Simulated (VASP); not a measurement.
# ZrNi (Cmcm) in VASP: single point with PBEsol

Aim: the single point of ZrNi with PBEsol.

Program: VASP 6.6.1. These are calculated values, not measurements. Logs are shortened: lines on timing, memory, paths and dates and some standing lists are left out, and cuts for length are marked.

### Step 1. The cell of the first run

It takes space group Cmcm (No. 63, orthorhombic). The conventional cell has a = 3.332 Å, b = 10.132 Å, c = 4.181 Å, α = 90.00°, β = 90.00°, γ = 90.00°. Zr (site symmetry m2m) has 7 Ni at 2.74 to 2.83 Å and 8 Zr at 3.33 to 3.51 Å within 3.6 Å. Ni (site symmetry m2m) has 4 Ni at 2.67 to 3.33 Å and 7 Zr at 2.74 to 2.83 Å within 3.5 Å.

### Step 2. Single point, PBEsol

Contents of INCAR:

```
SYSTEM = ZrNi
ALGO     = Fast           ! electronic algorithm
EDIFF    = 1E-6           ! SCF threshold, eV
ENCUT    = 520            ! plane-wave cutoff, eV
GGA      = PS             ! functional
ISIF     = 2              ! what is computed and relaxed
ISMEAR   = 0              ! smearing method
LASPH    = .True.         ! aspherical terms in the spheres
LCHARG   = .True.         ! write CHGCAR
LELF     = .True.         ! ELF
LREAL    = .False.        ! projectors in reciprocal space
LVHAR    = .True.       
LWAVE    = .False.        ! write WAVECAR
NBANDS   = 30             ! bands
NELM     = 80             ! most SCF steps
PREC     = Accurate       ! precision mode
SIGMA    = 0.1            ! smearing width, eV
```

Contents of KPOINTS:

```
k-points
0
Gamma
  14 14 10
  0 0 0
```

Contents of POSCAR:

```
ZrNi
1.0
    1.6660473518     -5.0659463082      0.0000000000
    1.6660473518      5.0659463082      0.0000000000
    0.0000000000      0.0000000000      4.1814321848
Zr Ni
2 2
Direct
    0.6391000000      0.3609000000      0.2500000000
    0.3609000000      0.6391000000      0.7500000000
    0.9183000000      0.0817000000      0.2500000000
    0.0817000000      0.9183000000      0.7500000000
```

Potentials or basis: VASP PAW PBE potentials, release 64 (Zr_sv, Ni).

On the command line:

```console
cat potpaw_PBE.64/Zr_sv/POTCAR potpaw_PBE.64/Ni/POTCAR > POTCAR
mpirun -np 1 vasp_std > vasp.out
```

OUTCAR:

```text
SYSTEM = ZrNi
   EDIFF = 1E-6
   ENCUT = 520
   GGA = PS
   ISIF = 2
   ISMEAR = 0
   LASPH = .True.
   LREAL = .False.
   NELM = 80
   PREC = Accurate

 ion  position               nearest neighbor table
   1  0.639  0.361  0.250-   4 2.74   4 2.74   4 2.74   4 2.74   3 2.79   3 2.79   3 2.83   2 3.49
                             2 3.49   2 3.49   2 3.49   2 3.51   2 3.51
   2  0.361  0.639  0.750-   3 2.74   3 2.74   3 2.74   3 2.74   4 2.79   4 2.79   4 2.83   1 3.49
                             1 3.49   1 3.49   1 3.49   1 3.51   1 3.51
   3  0.918  0.082  0.250-   4 2.67   4 2.67   2 2.74   2 2.74   2 2.74   2 2.74   1 2.79   1 2.79
                             1 2.83
   4  0.082  0.918  0.750-   3 2.67   3 2.67   1 2.74   1 2.74   1 2.74   1 2.74   2 2.79   2 2.79
                             2 2.83

  LATTYP: Found a base centered orthorhombic cell.
 ALAT       =     3.3320947036
 B/A-ratio  =     3.0406976745
 C/A-ratio  =     1.2548959609

  Lattice vectors:

 A1 = (   1.6660473518,  -5.0659463082,   0.0000000000)
 A2 = (   1.6660473518,   5.0659463082,   0.0000000000)
 A3 = (   0.0000000000,   0.0000000000,   4.1814321848)

Analysis of symmetry for initial positions (statically):
=====================================================================
 Subroutine PRICEL returns:
 Original cell was already a primitive cell.

 Routine SETGRP: Setting up the symmetry group for a
 base centered orthorhombic supercell.

 Subroutine GETGRP returns: Found  8 space group operations
 (whereof  4 operations were pure point group operations)
 out of a pool of  8 trial point group operations.

The static configuration has the point symmetry C_2h.
 The point group associated with its full space group is D_2h.

Analysis of symmetry for dynamics (positions and initial velocities):
=====================================================================
 Subroutine PRICEL returns:
 Original cell was already a primitive cell.

 Routine SETGRP: Setting up the symmetry group for a
 base centered orthorhombic supercell.

 Subroutine GETGRP returns: Found  8 space group operations
 (whereof  4 operations were pure point group operations)
 out of a pool of  8 trial point group operations.

The dynamic configuration has the point symmetry C_2h.
 The point group associated with its full space group is D_2h.

 Subroutine INISYM returns: Found  8 space group operations
 (whereof  4 operations are pure point group operations),
 and found     1 'primitive' translations

[... 85 lines left out ...]
   ions per type =               2   2
   NGX,Y,Z   is equivalent  to a cutoff of  12.47, 12.47, 12.72 a.u.
   NGXF,Y,Z  is equivalent  to a cutoff of  24.94, 24.94, 25.45 a.u.
 SYSTEM =  ZrNi
   PREC   = accura    normal or accurate (medium, high low for compatibility)
   ISTART =      0    job   : 0-new  1-cont  2-samecut
   ICHARG =      2    charge: 1-file 2-atom 10-const
   ISPIN  =      1    spin polarized calculation?
   LNONCOLLINEAR =      F non collinear calculations
   LSORBIT =      F    spin-orbit coupling
   LASPH  =      T    aspherical Exc in radial PAW
   ENCUT  =  520.0 eV  38.22 Ry    6.18 a.u.   9.92  9.92  7.77*2*pi/ulx,y,z
   NELM   =     80;   NELMIN=  2; NELMDL= -5     # of ELM steps
   EDIFF  = 0.1E-05   stopping-criterion for ELM
   LREAL  =      F    real-space projection
[... 7 lines left out ...]
   TEBEG  =    0.0;   TEEND  =   0.0 temperature during run
   PSTRESS=    0.0 pullay stress
   NELECT =      44.0000    total number of electrons
   NUPDOWN=      -1.0000    fix difference up-down
   EMIN   =  10.00;   EMAX   =-10.00  energy-range for DOS
   EFERMI =   0.00;   METHOD = LEGACY
   ISMEAR =     0;   SIGMA  =   0.10  broadening in eV -4-tet -1-fermi 0-gaus
   EFERMI_NEDOS =   21; number of points for ismear=-14 and -15
   IALGO  =     68    algorithm
   IMIX   =      4    mixing-type and parameters
     AMIX     =   0.40;   BMIX     =  1.00
     AMIX_MAG =   1.60;   BMIX_MAG =  1.00
  volume/ion in A,a.u.               =      17.65       119.08
  Fermi-wavevector in a.u.,A,eV,Ry     =   1.398486  2.642755 26.609765  1.955763
  Thomas-Fermi vector in A             =   2.521639
   LORBIT       =      0    0 simple, 1 ext, 2 COOP (PROOUT), +10 PAW based schemes
   GGA     = PS    functional components
   LHFCALC =     F    Hartree Fock is set to
   AEXX    =    0.0000 exact exchange contribution
   IVDW    =     0    specifies the selected vdW correction
   LEPSILON=     F    determine dielectric tensor
   LRPA    =     F    only Hartree local field effects (RPA)
 non-spin polarized calculation
 RMM-DIIS sequential band-by-band and
 Gauss-broadening in eV      SIGMA  =   0.10
  energy-cutoff  :      520.00
  volume of cell :       70.58
 maximum number of plane-waves:      1920
   NGX = 19   NGY = 19   NGZ = 15

 number of electron      44.0000004 magnetization

 Free energy of the ion-electron system (eV)
  ---------------------------------------------------
  ext. energy  EPLUGINS =         0.00000000
  ---------------------------------------------------
  free energy    TOTEN  =       -32.11060418 eV

  energy without entropy =      -32.09762995  energy(sigma->0) =      -32.10411706

 E-fermi :   8.5811     XC(G=0): -11.7493

 val. band max:        8.5808916782   @ k =  -0.2857   0.0714   0.1000
 cond. band min:       8.5812651559   @ k =   0.2143   0.1429   0.1000
 fundamental gap:      0.0003734778
 Fermi energy:         8.5810692021

 k-point     1 :       0.0000    0.0000    0.0000
  band No.  band energies     occupation
      1     -40.3081      2.00000
      2     -40.2603      2.00000
      3     -18.4569      2.00000
      4     -18.4290      2.00000
      5     -18.2316      2.00000
      6     -18.1859      2.00000
[... 781 lines left out ...]
     29      12.2880      0.00000
     30      13.5526      0.00000

 [... further k-points ...]
[... 5 lines left out ...]
  --------------------------------------------------------------------------------------
  -------------------------------------------------------------------------------------
  Total       -4.5615077     -4.9401284     -5.4477100      0.0000000      0.0000000      0.0000000
  in kB     -103.5418735   -112.1362028   -123.6578195      0.0000000      0.0000000      0.0000000
  external PRESSURE =    -113.1119653 kB  Pullay stress =       0.0000000 kB

 VOLUME and BASIS-vectors are now :
 -----------------------------------------------------------------------------
  energy-cutoff  :      520.00
  volume of cell :       70.58
      direct lattice vectors                 reciprocal lattice vectors
     1.666047352 -5.065946308  0.000000000     0.300111518 -0.098698243  0.000000000
     1.666047352  5.065946308  0.000000000     0.300111518  0.098698243  0.000000000
     0.000000000  0.000000000  4.181432185     0.000000000  0.000000000  0.239152509

 POSITION                                       TOTAL-FORCE (eV/Angst)
 -----------------------------------------------------------------------------------
      1.66605     -1.40935      1.04536         0.000000      0.253783     -0.000000
      1.66605      1.40935      3.13607         0.000000     -0.253783     -0.000000
      1.66605     -4.23817      1.04536         0.000000     -0.035581      0.000000
      1.66605      4.23817      3.13607         0.000000      0.035581      0.000000
 -----------------------------------------------------------------------------------
    total drift:                               -0.000000     -0.000000      0.000000

  FREE ENERGIE OF THE ION-ELECTRON SYSTEM (eV)
  ---------------------------------------------------
  free  energy   TOTEN  =       -32.1106041790 eV

  energy  without entropy=      -32.0976299506  energy(sigma->0) =      -32.10411706
```

Wall time 14 min (1 thread of Intel Xeon 6975P-C (Granite Rapids), shared host); peak memory 0.7 GiB.

What came out:

```
Free energy            : -32.1106 eV
Pressure               : -11.3 GPa
Largest force          : 0.254 eV/Å
Band gap on the k mesh : zero (bands 22 and 23 overlap by 0.80 eV)
```

Forces in eV/Å, atoms in the order of the input:
```
Zr   0.000  0.254  0.000
Zr   0.000 -0.254  0.000
Ni   0.000 -0.036  0.000
Ni   0.000  0.036  0.000
```

Stress tensor (GPa, compression positive):
```
-10.35   0.00   0.00
  0.00 -11.21   0.00
  0.00   0.00 -12.37
```

Caveat: the cell stands under tension; the PAW data sets were made with another functional, which shifts forces and pressure a little.
